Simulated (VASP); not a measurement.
# SrIr2: does spin-orbit coupling change the cell?

Aim: relax SrIr2 with and without spin-orbit coupling. The starting structure is a cell with measured lattice constants from the literature and the atomic positions of a computed structure of the Materials Project. The first relaxation on each setting starts from this cell expanded by 3 % in volume.

Main program and level: VASP 6.6.1; Kohn-Sham DFT with plane waves and PAW; PBEsol and PBEsol + spin-orbit coupling.

**1. Set-up**

The structure is cubic, space group Fd-3m (No. 227). Conventional cell: a = 7.793 Å, b = 7.793 Å, c = 7.793 Å, α = 90.00°, β = 90.00°, γ = 90.00°. Nearest to Ir lie 6 Ir at 2.76 Å and 6 Sr at 3.23 Å. Sr has 12 Ir at 3.23 Å and 4 Sr at 3.37 Å nearest. Farther neighbours are not listed.

Structure file:

```xyz
6
Lattice="0.0000 3.8966 3.8966 3.8966 0.0000 3.8966 3.8966 3.8966 0.0000" Properties=species:S:1:pos:R:3 pbc="T T T"
Ir    0.9741    0.9741    0.9741
Ir    0.9741    2.9224    2.9224
Ir    2.9224    2.9224    0.9741
Ir    2.9224    0.9741    2.9224
Sr    3.8966    3.8966    3.8966
Sr    5.8449    5.8449    5.8449
```

**2. Relaxation without spin-orbit coupling**

This run starts from the cell of an earlier relaxation, which isn't shown; the restart sets up the plane waves anew.

INCAR reads:

```
SYSTEM = SrIr2
PREC = Accurate
ENCUT = 450
EDIFF = 1E-06
NELM = 100
ISMEAR = 1
SIGMA = 0.15
LREAL = .FALSE.
ALGO = Normal
GGA = PS
NBANDS = 34
LASPH = .TRUE.
LORBIT = 11
LWAVE = .FALSE.
LCHARG = .FALSE.
KPAR = 8
IBRION = 2
NSW = 50
ISIF = 3
EDIFFG = -0.006
```

POSCAR reads:

```
SrIr2
1.0
    0.0000000000      3.8232588302      3.8232588302
    3.8232588302      0.0000000000      3.8232588302
    3.8232588302      3.8232588302      0.0000000000
Ir Sr
4 2
Direct
    0.1250000000      0.1250000000      0.1250000000
    0.6250000000      0.1250000000      0.1250000000
    0.1250000000      0.1250000000      0.6250000000
    0.1250000000      0.6250000000      0.1250000000
    0.5000000000      0.5000000000      0.5000000000
    0.7500000000      0.7500000000      0.7500000000
```

KPOINTS reads:

```
Automatic mesh
0
Gamma
6 6 6
0 0 0
```

Potentials, in the order of the species: Ir and Sr_sv (PBE family, release 64).

The run is started by

```bash
$ mpirun -np 8 vasp_std
```

Log:

```text
[banner, memory and clock lines left out]
running    8 mpi-ranks, on    1 nodes
 distrk:  each k-point on    1 cores,    8 groups
 distr:  one band on    1 cores,    1 groups

 POSCAR found type information on POSCAR IrSr
 POSCAR found :  2 types and       6 ions
|                                                                             |
|           W    W    AA    RRRRR   N    N  II  N    N   GGGG   !!!           |
|           W    W   A  A   R    R  NN   N  II  NN   N  G    G  !!!           |
|           W    W  A    A  R    R  N N  N  II  N N  N  G       !!!           |
|           W WW W  AAAAAA  RRRRR   N  N N  II  N  N N  G  GGG   !            |
|           WW  WW  A    A  R   R   N   NN  II  N   NN  G    G                |
|           W    W  A    A  R    R  N    N  II  N    N   GGGG   !!!           |
|                                                                             |
|     For optimal performance we recommend to set                             |
|       NCORE = 2 up to number-of-cores-per-socket                            |
|     NCORE specifies how many cores store one orbital (NPAR=cpu/NCORE).      |
|     This setting can greatly improve the performance of VASP for DFT.       |
|     The default, NCORE=1 might be grossly inefficient on modern             |
|     multi-core architectures or massively parallel machines. Do your        |
|     Unfortunately you need to use the default for GW and RPA                |
|     calculations (for HF NCORE is supported but not extensively tested      |
|     yet).                                                                   |
|                                                                             |

|                                                                             |
|               ----> ADVICE to this user running VASP <----                  |
|                                                                             |
|     You enforced a specific xc type in the INCAR file but a different       |
|     [... a line on the potential file left out ...]
|     I HOPE YOU KNOW WHAT YOU ARE DOING!                                     |
|                                                                             |

 LDA part: xc-table for (Slater+PW92), standard interpolation
 POSCAR, INCAR and KPOINTS ok, starting setup
 FFT: planning ... GRIDC
 FFT: planning ... GRID_SOFT
 FFT: planning ... GRID
 WAVECAR not read
 entering main loop
       N       E                     dE             d eps       ncg     rms          rms(c)
DAV:   1     0.521016640493E+03    0.52102E+03   -0.23807E+04  1088   0.144E+03
DAV:   2     0.384680326504E+01   -0.51717E+03   -0.50518E+03  1098   0.464E+02
DAV:   3    -0.447241681128E+02   -0.48571E+02   -0.46808E+02  1638   0.119E+02
DAV:   4    -0.484217941333E+02   -0.36976E+01   -0.36762E+01  1752   0.295E+01
DAV:   5    -0.485213956181E+02   -0.99601E-01   -0.99472E-01  1648   0.380E+00    0.621E+01
DAV:   6    -0.447936522028E+02    0.37277E+01   -0.30998E+01  1656   0.322E+01    0.132E+01
DAV:   7    -0.444316735016E+02    0.36198E+00   -0.27219E+00  1572   0.102E+01    0.117E+01
DAV:   8    -0.443532125749E+02    0.78461E-01   -0.31754E-01  1444   0.276E+00    0.310E+00
DAV:   9    -0.443441895495E+02    0.90230E-02   -0.61253E-02  1654   0.163E+00    0.109E+00
DAV:  10    -0.443434168408E+02    0.77271E-03   -0.61559E-03  1524   0.400E-01    0.162E-01
DAV:  11    -0.443434609931E+02   -0.44152E-04   -0.43420E-04  1710   0.118E-01    0.786E-02
DAV:  12    -0.443434587868E+02    0.22063E-05   -0.11105E-04  1520   0.531E-02    0.217E-02
DAV:  13    -0.443434576501E+02    0.11368E-05   -0.94547E-06  1448   0.188E-02    0.230E-03
DAV:  14    -0.443434576802E+02   -0.30180E-07   -0.62454E-07   650   0.428E-03
   1 F= -.44343458E+02 E0= -.44342259E+02  d E =-.443435E+02
 curvature:   0.00 expect dE= 0.000E+00 dE for cont linesearch  0.000E+00
 trial: gam= 0.00000 g(F)=  0.259E-49 g(S)=  0.736E-07 ort = 0.000E+00 (trialstep = 0.100E+01)
 search vector abs. value=  0.737E-07
 reached required accuracy - stopping structural energy minimisation
```

Wall time 14 s (8 MPI ranks of Intel Xeon Platinum 8259CL at 2.50GHz (Skylake/Cascade Lake), shared host); peak memory 2.1 GiB; 1.8 min of CPU time.

The logs omit lines about the potential files and the build; timing stands in the text.

OUTCAR, selected parts (step 2):

```text
ion  position               nearest neighbor table
   1  0.125  0.125  0.125-   2 2.70   3 2.70   4 2.70   3 2.70   4 2.70   2 2.70   6 3.17   5 3.17
                             6 3.17   5 3.17   6 3.17   5 3.17
   2  0.625  0.125  0.125-   1 2.70   3 2.70   4 2.70   1 2.70   3 2.70   4 2.70   5 3.17   6 3.17
                             5 3.17   5 3.17   6 3.17   6 3.17
   3  0.125  0.125  0.625-   1 2.70   1 2.70   2 2.70   4 2.70   4 2.70   2 2.70   6 3.17   5 3.17
                             6 3.17   5 3.17   6 3.17   5 3.17
   4  0.125  0.625  0.125-   1 2.70   3 2.70   1 2.70   2 2.70   3 2.70   2 2.70   5 3.17   6 3.17
                             5 3.17   6 3.17   6 3.17   5 3.17
   5  0.500  0.500  0.500-   1 3.17   3 3.17   4 3.17   1 3.17   2 3.17   3 3.17   1 3.17   2 3.17
                             4 3.17   2 3.17   3 3.17   4 3.17   6 3.31   6 3.31   6 3.31   6 3.31
   6  0.750  0.750  0.750-   2 3.17   3 3.17   4 3.17   1 3.17   2 3.17   4 3.17   1 3.17   2 3.17
                             3 3.17   1 3.17   3 3.17   4 3.17   5 3.31   5 3.31   5 3.31   5 3.31

  LATTYP: Found a face centered cubic cell.
 ALAT       =     7.6465176604

 Subroutine GETGRP returns: Found 48 space group operations
 (whereof 24 operations were pure point group operations)

The static configuration has the point symmetry T_d .
 The point group associated with its full space group is O_h .

 Found     16 irreducible k-points:

   k-points           NKPTS =     16   k-points in BZ     NKDIM =     16   number of bands    NBANDS=     34

   dimension x,y,z NGX =    40 NGY =   40 NGZ =   40
   dimension x,y,z NGXF=    80 NGYF=   80 NGZF=   80

   ENCUT  =  450.0 eV  33.07 Ry    5.75 a.u.   9.35  9.35  9.35*2*pi/ulx,y,z

   NELECT =      56.0000    total number of electrons

 k-points in reciprocal lattice and weights: Automatic mesh
   0.00000000  0.00000000  0.00000000       0.005
   0.16666667  0.00000000  0.00000000       0.037
   0.33333333  0.00000000  0.00000000       0.037
   0.50000000  0.00000000  0.00000000       0.019
   0.16666667  0.16666667  0.00000000       0.028
   0.33333333  0.16666667  0.00000000       0.111
   0.50000000  0.16666667  0.00000000       0.111
  -0.33333333  0.16666667  0.00000000       0.111
  -0.16666667  0.16666667  0.00000000       0.056
[...]
-0.33333333  0.33333333  0.16666667       0.111
  -0.33333333  0.50000000  0.16666667       0.056

 average (electrostatic) potential at core
       1 -51.4991       2 -51.4991       3 -51.4991       4 -51.4991       5 -33.3288
       6 -33.3288

 E-fermi :   6.0753

 k-point     1 :       0.0000    0.0000    0.0000
  band No.  band energies     occupation
    ...
     22       5.8206      2.03726
     23       5.8206      2.03726
     24       5.8206      2.03726
     25       5.8981      2.07030
     26       5.8981      2.07030
     27       6.9087     -0.00000
     28       6.9087     -0.00000
     29       7.3166     -0.00000
     30       7.4681     -0.00000
     31       7.4681     -0.00000
    ...

 k-point     2 :       0.1667    0.0000    0.0000
  band No.  band energies     occupation
    ...
     22       5.4376      2.00000
     23       5.4376      2.00000
     24       5.7929      2.02290
     25       5.8491      2.05455
     26       5.8491      2.05455
     27       6.2325     -0.05880
     28       6.6651     -0.00000
     29       6.6651     -0.00000
     30       7.4392     -0.00000
     31       7.6763     -0.00000
    ...

 k-point     3 :       0.3333    0.0000    0.0000
  band No.  band energies     occupation
    ...
     23       4.7737      2.00000
     24       4.7737      2.00000
     25       5.7385      2.00669
     26       5.7547      2.01001
     27       5.7548      2.01001
     28       6.1600      0.19299
     29       6.1600      0.19299
     30       7.7141     -0.00000
     31       8.4132     -0.00000
     32       8.4592     -0.00000
    ...

  Total        0.0017472      0.0017472      0.0017472     -0.0000000      0.0000000      0.0000000
  in kB        0.0250454      0.0250454      0.0250454     -0.0000000      0.0000000      0.0000000
  external PRESSURE =       0.0250454 kB  Pullay stress =       0.0000000 kB

  energy-cutoff  :      450.00
  volume of cell :      111.77
      direct lattice vectors                 reciprocal lattice vectors
     0.000000000  3.823258830  3.823258830    -0.130778486  0.130778486  0.130778486
     3.823258830  0.000000000  3.823258830     0.130778486 -0.130778486  0.130778486
     3.823258830  3.823258830  0.000000000     0.130778486  0.130778486 -0.130778486

 POSITION                                       TOTAL-FORCE (eV/Angst)
 -----------------------------------------------------------------------------------
      0.95581      0.95581      0.95581        -0.000000     -0.000000     -0.000000
      0.95581      2.86744      2.86744        -0.000000     -0.000000     -0.000000
      2.86744      2.86744      0.95581        -0.000000     -0.000000     -0.000000
      2.86744      0.95581      2.86744        -0.000000     -0.000000     -0.000000
      3.82326      3.82326      3.82326        -0.000000     -0.000000     -0.000000
      5.73489      5.73489      5.73489         0.000000      0.000000      0.000000
 -----------------------------------------------------------------------------------
    total drift:                               -0.000000     -0.000000      0.000000

  FREE ENERGIE OF THE ION-ELECTRON SYSTEM (eV)
  ---------------------------------------------------
  free  energy   TOTEN  =       -44.3434576802 eV

  energy  without entropy=      -44.3398624822  energy(sigma->0) =      -44.34225928

 reached required accuracy - stopping structural energy minimisation

 total charge
# of ion       s       p       d       tot
------------------------------------------
    1        0.736   0.500   7.027   8.263
    2        0.736   0.500   7.027   8.263
    3        0.736   0.500   7.027   8.263
    4        0.736   0.500   7.027   8.263
    5        2.038   5.761   0.349   8.149
    6        2.038   5.761   0.349   8.149
--------------------------------------------------
tot          7.020  13.521  28.808  49.350

[... 3 further parts left out ...]
```

CONTCAR:

```
SrIr2
   1.00000000000000
     0.0000000000000000    3.8232588301999999    3.8232588301999999
     3.8232588301999999    0.0000000000000000    3.8232588301999999
     3.8232588301999999    3.8232588301999999    0.0000000000000000
  Ir              Sr
     4     2
Direct
     0.1250000000000000    0.1250000000000000    0.1250000000000000
     0.6250000000000000    0.1250000000000000    0.1250000000000000
     0.1250000000000000    0.1250000000000000    0.6250000000000000
     0.1250000000000000    0.6250000000000000    0.1250000000000000
     0.5000000000000000    0.5000000000000000    0.5000000000000000
     0.7500000000000000    0.7500000000000000    0.7500000000000000
```

The run shows no gap at this level; if that holds and bands cross the Fermi level widely, this k-mesh is coarse for it. The PAW data sets were made with PBE, which is usual practice but a small mismatch for other functionals. The run keeps the 48 symmetry operations of its start, so it cannot find a distortion of lower symmetry.

Without spin-orbit coupling the relaxed cell holds 18.629 Å³ an atom, with a = 7.647 Å.

**3. Relaxation with spin-orbit coupling**

Against step 2 the input has LNONCOLLINEAR = .TRUE., MAGMOM = 0 0 0 0 0 0 0 0 0 0 0 0 0 0 0 0 0 0, GGA_COMPAT = .FALSE. and LSORBIT = .TRUE. (also changed: NBANDS and LMAXMIX). This run starts from the cell of an earlier relaxation, which isn't shown; the restart sets up the plane waves anew.

INCAR: that of step 2 with these lines changed.

```diff
@@ -10,4 +10,9 @@
 GGA = PS
-NBANDS = 34
+LNONCOLLINEAR = .TRUE.
+MAGMOM = 0 0 0 0 0 0 0 0 0 0 0 0 0 0 0 0 0 0
+NBANDS = 68
+GGA_COMPAT = .FALSE.
 LASPH = .TRUE.
+LSORBIT = .TRUE.
+LMAXMIX = 4
 LORBIT = 11
```

POSCAR: that of step 2 with these lines changed.

```diff
@@ -2,5 +2,5 @@
 1.0
-    0.0000000000      3.8232588302      3.8232588302
-    3.8232588302      0.0000000000      3.8232588302
-    3.8232588302      3.8232588302      0.0000000000
+    0.0000000000      3.8288528252      3.8288528252
+    3.8288528252      0.0000000000      3.8288528252
+    3.8288528252      3.8288528252      0.0000000000
 Ir Sr
```

KPOINTS is that of step 2.

The run is started by

```bash
$ mpirun -np 8 vasp_ncl
```

Log:

```text
[banner, memory and clock lines left out]
running    8 mpi-ranks, on    1 nodes
[...]
[... a notice as in an earlier step ...]

 [... a notice as in an earlier step ...]

 LDA part: xc-table for (Slater+PW92), standard interpolation
 POSCAR, INCAR and KPOINTS ok, starting setup
[...]
entering main loop
       N       E                     dE             d eps       ncg     rms          rms(c)
DAV:   1     0.543349111370E+03    0.54335E+03   -0.23098E+04  2176   0.144E+03
DAV:   2     0.627247450240E+01   -0.53708E+03   -0.51856E+03  2184   0.478E+02
DAV:   3    -0.464099667210E+02   -0.52682E+02   -0.48572E+02  3164   0.126E+02
DAV:   4    -0.502530294676E+02   -0.38431E+01   -0.37546E+01  3448   0.327E+01
[...]
DAV:  11    -0.461731038694E+02   -0.11694E-03   -0.63440E-04  2888   0.149E-01    0.204E-01
DAV:  12    -0.461731031145E+02    0.75487E-06   -0.53413E-05  3312   0.499E-02    0.715E-02
DAV:  13    -0.461731023973E+02    0.71723E-06   -0.34585E-06  2648   0.108E-02
   1 F= -.46173102E+02 E0= -.46171335E+02  d E =-.461731E+02  mag=     0.0000    -0.0000    -0.0000
[...]
reached required accuracy - stopping structural energy minimisation
```

Run time: 62 s. Hardware: 8 MPI ranks; peak memory 4.8 GiB.

Parts of OUTCAR (step 3):

```text
  Total        0.0243584      0.0243584      0.0243584      0.0000000     -0.0000000      0.0000000
  in kB        0.3476351      0.3476351      0.3476351      0.0000000     -0.0000000      0.0000000
  external PRESSURE =       0.3476351 kB  Pullay stress =       0.0000000 kB

 POSITION                                       TOTAL-FORCE (eV/Angst)
 -----------------------------------------------------------------------------------
      0.95721      0.95721      0.95721         0.000000      0.000000      0.000000
      0.95721      2.87164      2.87164         0.000000      0.000000      0.000000
      2.87164      2.87164      0.95721         0.000000      0.000000      0.000000
      2.87164      0.95721      2.87164         0.000000      0.000000      0.000000
      3.82885      3.82885      3.82885         0.000000      0.000000      0.000000
      5.74328      5.74328      5.74328        -0.000000     -0.000000     -0.000000
 -----------------------------------------------------------------------------------
    total drift:                               -0.000000     -0.000000     -0.000000

  FREE ENERGIE OF THE ION-ELECTRON SYSTEM (eV)
  ---------------------------------------------------
  free  energy   TOTEN  =       -46.1731023973 eV

  energy  without entropy=      -46.1678003497  energy(sigma->0) =      -46.17133505

 magnetization (x)
# of ion       s       p       d       tot
------------------------------------------
    1        0.000  -0.000   0.000   0.000
    2       -0.000   0.000  -0.000  -0.000
    3        0.000   0.000  -0.000  -0.000
    4        0.000   0.000   0.000   0.000
    5        0.000  -0.000  -0.000  -0.000
    6       -0.000  -0.000  -0.000  -0.000
--------------------------------------------------
tot          0.000  -0.000  -0.000  -0.000

 magnetization (y)
# of ion       s       p       d       tot
------------------------------------------
    1        0.000  -0.000   0.000   0.000
    2       -0.000  -0.000   0.000  -0.000
    3        0.000   0.000   0.000   0.000
    4        0.000   0.000  -0.000  -0.000
    5        0.000   0.000   0.000   0.000
    6        0.000   0.000   0.000   0.000
--------------------------------------------------
tot          0.000   0.000   0.000   0.000

 magnetization (z)
# of ion       s       p       d       tot
------------------------------------------
    1        0.000   0.000   0.000   0.000
    2       -0.000   0.000   0.000  -0.000
    3        0.000   0.000   0.000   0.000
    4        0.000   0.000  -0.000  -0.000
    5        0.000  -0.000  -0.000  -0.000
    6        0.000  -0.000  -0.000  -0.000
--------------------------------------------------
tot          0.000  -0.000  -0.000  -0.000

[... 1 part as in an earlier step ...]

[... 3 further parts left out ...]
[key lines of the parts left out:]
E-fermi :   6.1222
```

With spin-orbit coupling the relaxed cell holds 18.710 Å³ an atom, with a = 7.658 Å.

**4. All runs side by side**

| run | volume (Å³/atom) | a (Å) | pressure left (GPa) | core minutes |
| --- | --- | --- | --- | --- |
| without spin-orbit coupling | 18.629 | 7.6465 | 0.003 | 13.3 |
| with spin-orbit coupling | 18.71 | 7.6577 | 0.035 | 59.5 |

Core minutes are wall time times ranks, summed over the relaxations behind a row (those for a bulk modulus apart), on shared hosts.

**5. What came out**

| Quantity | Value |
| --- | --- |
| volume without spin-orbit coupling | 18.629 Å³/atom |
| volume with spin-orbit coupling | 18.710 Å³/atom |

The run with spin-orbit coupling gives a volume +0.44 % from the one without. The relaxations stop with 0.003 and 0.035 GPa left; at a bulk modulus of 50 GPa, to name a scale, that difference alone shifts the volume by 0.06 %. The k mesh isn't tested here. GGA_COMPAT also differs between the two. Further runs on this material are not shown.

[Lines on the potential files, build, host, timing and source positions are cut from VASP's logs without a mark.]

[Logs are printed without paths, hosts, clocks, repeated set-up lines and the standing remarks that a program may print on its own settings, such as how far it seeks lower states.]

[Hosts, paths, dates, database ids (printed as entryN), source tags and the programs' standing remarks are cut or masked in the printed files.]
